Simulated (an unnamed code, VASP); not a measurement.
# Cross-check of SiO between VASP and the unnamed code, part 2 of 2

One calculation is typed for both programs; each brings its own data sets. How far apart do they land? Of the first pair: The structure shown is the start of the unnamed-code relaxation below; VASP solves that cell, so the two are compared at the walk's first step.

VASP 6.6.1 and the unnamed code.

So far: The starting structure; the unnamed code: relaxation, PBE; VASP: single point, PBE, start cell, pair 1.

### 3. VASP: single point, PBE, start cell, pair 1 (continued)

Level of this step: PBE; plane waves and PAW (Si, O) (VASP).

Numbers of over 12 decimals in the logs are rounded to 6 here.

From OUTCAR (step 3):

```text
ion  position               nearest neighbor table
   1  0.000  0.000  0.368-   4 1.89   3 1.89   3 1.89
   2  0.500  0.500  0.287-   3 1.89   4 1.89   4 1.89
   3  0.276  0.500  0.347-   2 1.89   1 1.89   1 1.89
   4  0.776  0.000  0.309-   1 1.89   2 1.89   2 1.89

  LATTYP: Found a simple orthorhombic cell.
 ALAT       =     2.9425850000
 B/A-ratio  =     1.2584095277
 C/A-ratio  =     9.6569777933

 Subroutine GETGRP returns: Found  4 space group operations
 (whereof  2 operations were pure point group operations)

The static configuration has the point symmetry C_1h.
 The point group associated with its full space group is C_2v.

 Found     20 irreducible k-points:

   k-points           NKPTS =     20   k-points in BZ     NKDIM =     20   number of bands    NBANDS=     16

   dimension x,y,z NGX =    28 NGY =   24 NGZ =  216
   dimension x,y,z NGXF=    56 NGYF=   48 NGZF=  432

   ENCUT  =  520.0 eV  38.22 Ry    6.18 a.u.   6.89  5.47 52.84*2*pi/ulx,y,z

   NELECT =      20.0000    total number of electrons

 k-points in reciprocal lattice and weights: Automatic mesh
   0.00000000  0.00000000  0.00000000       0.016
   0.14285714  0.00000000  0.00000000       0.032
   0.28571429  0.00000000  0.00000000       0.032
   0.42857143  0.00000000  0.00000000       0.032
   0.00000000  0.11111111  0.00000000       0.032
   0.14285714  0.11111111  0.00000000       0.063
   0.28571429  0.11111111  0.00000000       0.063
   0.42857143  0.11111111  0.00000000       0.063
   0.00000000  0.22222222  0.00000000       0.032
[...]
0.28571429  0.44444444  0.00000000       0.063
   0.42857143  0.44444444  0.00000000       0.063

 dipolmoment           0.000000      0.000000     -0.000004 electrons x Angstroem

 average (electrostatic) potential at core
       1 -93.4938       2 -93.4937       3 -80.1454       4 -80.1454

 E-fermi :  -2.8686

 k-point     1 :       0.0000    0.0000    0.0000
  band No.  band energies     occupation
    ...
      6      -9.4679      2.00000
      7      -7.8930      2.00000
      8      -7.8008      2.00000
      9      -6.4689      2.00000
     10      -4.5368      2.00000
     11      -1.0448      0.00000
     12       0.2220      0.00000
     13       1.1071      0.00000
     14       1.4446      0.00000
     15       1.9343      0.00000
    ...

 k-point     2 :       0.1429    0.0000    0.0000
  band No.  band energies     occupation
    ...
      6      -9.2101      2.00000
      7      -8.0525      2.00000
      8      -7.8909      2.00000
      9      -6.0825      2.00000
     10      -4.6392      2.00000
     11      -1.0556      0.00000
     12       0.3721      0.00000
     13       0.7123      0.00000
     14       1.2228      0.00000
     15       2.1618      0.00000
    ...

 k-point     3 :       0.2857    0.0000    0.0000
  band No.  band energies     occupation
    ...
      6      -8.6141      2.00000
      7      -8.1442      2.00000
      8      -8.0482      2.00000
      9      -5.5829      2.00000
     10      -4.9369      2.00000
     11      -1.1172      0.00000
     12      -0.5214      0.00000
     13       1.1072      0.00000
     14       1.5388      0.00000
     15       2.8139      0.00000
    ...

  Total        0.6990488     -3.5599455     -1.6568432      0.0000000      0.0000000      0.0000000
  in kB        3.6171608    -18.4205946     -8.5731755      0.0000000      0.0000000      0.0000000
  external PRESSURE =      -7.7922031 kB  Pullay stress =       0.0000000 kB

  energy-cutoff  :      520.00
  volume of cell :      309.64
      direct lattice vectors                 reciprocal lattice vectors
     3.702977000  0.000000000  0.000000000     0.270052987  0.000000000  0.000000000
     0.000000000  2.942585000  0.000000000     0.000000000  0.339837252  0.000000000
     0.000000000  0.000000000 28.416478000     0.000000000  0.000000000  0.035190849

 POSITION                                       TOTAL-FORCE (eV/Angst)
 -----------------------------------------------------------------------------------
      0.00000      0.00000     10.47000         0.444553      0.000000     -0.659010
      1.85149      1.47129      8.16176         0.444553      0.000000      0.659010
      1.02308      1.47129      9.85708        -0.444553      0.000000     -0.077980
      2.87457      0.00000      8.77467        -0.444553      0.000000      0.077980
 -----------------------------------------------------------------------------------
    total drift:                               -0.000233      0.000594     -0.002006

  FREE ENERGIE OF THE ION-ELECTRON SYSTEM (eV)
  ---------------------------------------------------
  free  energy   TOTEN  =       -25.6267009135 eV

  energy  without entropy=      -25.6267009134  energy(sigma->0) =      -25.62670091

 vacuum level on the upper side and lower side of the slab         1.949         1.949

 total charge
# of ion       s       p       d       tot
------------------------------------------
    1        0.880   0.611   0.000   1.490
    2        0.880   0.611   0.000   1.490
    3        1.567   3.507   0.000   5.074
    4        1.567   3.507   0.000   5.074
--------------------------------------------------
tot          4.893   8.236   0.000  13.129

[... 3 further parts left out ...]
```

### 4. Differences

Known differences besides the potentials themselves: the unnamed code cuts the interaction across the vacuum, VASP repeats the sheet with a dipole correction (LDIPOL); the cutoff is 420 eV in the unnamed code and 520 eV in VASP. Total energies have different zeros and are not compared.

Forces (eV/Å; atoms numbered as in POSCAR):

```csv
atom,"unnamed code x, y, z","VASP x, y, z"
Si1,"0.444, 0.000, -0.670","0.445, 0.000, -0.659"
Si2,"0.444, 0.000, 0.670","0.445, 0.000, 0.659"
O3,"-0.444, 0.000, -0.078","-0.445, 0.000, -0.078"
O4,"-0.444, 0.000, 0.078","-0.445, 0.000, 0.078"
```

The forces differ by 4.4 meV/Å r.m.s., which is 1.2 % of the r.m.s. force of 0.373 eV/Å (both taken over all components). Where the cell holds vacuum, a pressure given here is an average over it and none of the material.

### 5. The unnamed code: relaxation, PBE

This run makes the geometry at which the two programs are then compared.

The structure compared here is the end of the unnamed-code relaxation.

This is the run of step 2 again, met here at its other cell.

### 6. VASP: single point, PBE, relaxed cell, pair 2

The same cell, functional, mesh and smearing now go to VASP, with its own data sets.

INCAR

```
SYSTEM = SiO
PREC = Accurate
ENCUT = 520
EDIFF = 1E-06
NELM = 120
ISMEAR = -1
SIGMA = 0.05
LREAL = .FALSE.
ALGO = Normal
GGA = PE
NBANDS = 16
LORBIT = 11
LWAVE = .FALSE.
LCHARG = .FALSE.
ISIF = 2
LDIPOL = .TRUE.
IDIPOL = 3
DIPOL = 0.5 0.5 0.328
LVHAR = .TRUE.
LASPH = .TRUE.
GGA_COMPAT = .FALSE.
EFERMI = MIDGAP
NELMDL = -8
KPAR = 2
```

POSCAR

```
SiO
1.0
    4.5121444864      0.0000000000      0.0000000000
    0.0000000000      2.6816993837      0.0000000000
    0.0000000000      0.0000000000     28.4164777736
Si O
2 2
Direct
    0.0288167831      0.0000000000      0.3645769680
    0.5288167831      0.5000000000      0.2910902022
    0.2474702169      0.5000000000      0.3376493820
    0.7474702169      0.0000000000      0.3180177883
```

KPOINTS

```
Automatic mesh
0
Gamma
7 9 1
0 0 0
```

Potentials, in the order of the species: Si and O (PBE family, release 64).

On the command line:

```console
$ mpirun -np 2 vasp_std
```

What it wrote:

```text
[... set-up lines as in an earlier step ...]
 entering main loop
       N       E                     dE             d eps       ncg     rms          rms(c)
DAV:   1     0.175352300252E+03    0.17535E+03   -0.68624E+03   704   0.861E+02
DAV:   2     0.361903009988E+01   -0.17173E+03   -0.15757E+03  1080   0.183E+02
DAV:   3    -0.276903617760E+02   -0.31309E+02   -0.31101E+02   784   0.102E+02
DAV:   4    -0.285662744514E+02   -0.87591E+00   -0.87386E+00   896   0.198E+01
[...]
DAV:  23    -0.260936799899E+02   -0.25686E-05   -0.39204E-08   672   0.625E-04    0.168E-04
DAV:  24    -0.260936812059E+02   -0.12161E-05   -0.16892E-08   632   0.378E-04    0.582E-05
DAV:  25    -0.260936815058E+02   -0.29991E-06   -0.35035E-09   672   0.310E-04
   1 F= -.26093682E+02 E0= -.26093681E+02  d E =-.633996E-07
```

From OUTCAR (step 6):

```text
  Total       -0.0123072      0.0247414     -0.0522641      0.0000000      0.0000000      0.0000000
  in kB       -0.0573466      0.1152848     -0.2435290      0.0000000      0.0000000      0.0000000
  external PRESSURE =      -0.0618636 kB  Pullay stress =       0.0000000 kB

 POSITION                                       TOTAL-FORCE (eV/Angst)
 -----------------------------------------------------------------------------------
      0.13003      0.00000     10.35999        -0.000754      0.000000      0.001728
      2.38610      1.34085      8.27176        -0.000754      0.000000     -0.001728
      1.11662      1.34085      9.59481         0.000754      0.000000     -0.004381
      3.37269      0.00000      9.03695         0.000754      0.000000      0.004381
 -----------------------------------------------------------------------------------
    total drift:                               -0.000433      0.000000      0.000006

  FREE ENERGIE OF THE ION-ELECTRON SYSTEM (eV)
  ---------------------------------------------------
  free  energy   TOTEN  =       -26.0936815058 eV

  energy  without entropy=      -26.0936814424  energy(sigma->0) =      -26.09368147

[... 1 part as in an earlier step ...]

[... 2 further parts left out ...]
[key lines of the parts left out:]
E-fermi :  -2.9461
```

### 7. Side by side

The two programs side by side:

```csv
quantity,unnamed code,VASP,difference
gap on the k mesh (eV),1.453,1.463,-0.010
```

A gap on the mesh is an upper bound, since the band edges may lie between its points. Where the cell holds vacuum, a pressure given here is an average over it and none of the material.

### 8. Outcome

* r.m.s. force difference (single point, PBE, start cell, pair 1): 1.2 % of the r.m.s. force
* difference in gap on the k mesh (single point, PBE, relaxed cell, pair 2): -0.010 eV

In words: The r.m.s. force difference is 1.2 % of the r.m.s. force (single point, PBE, start cell, pair 1), within the 3 % picked in this series as the mark of a large difference. How closely two codes agree says nothing of how well the functional describes the real material.

[Lines on the potential files, build, host, timing and source positions are cut from VASP's logs without a mark.]

[Logs are printed without paths, hosts, clocks, repeated set-up lines and the standing remarks that a program may print on its own settings, such as how far it seeks lower states.]

[Hosts, paths, dates, database ids (printed as entryN), source tags and the programs' standing remarks are cut or masked in the printed files.]

[VASP runs that did not converge can be left out without a line of their own.]
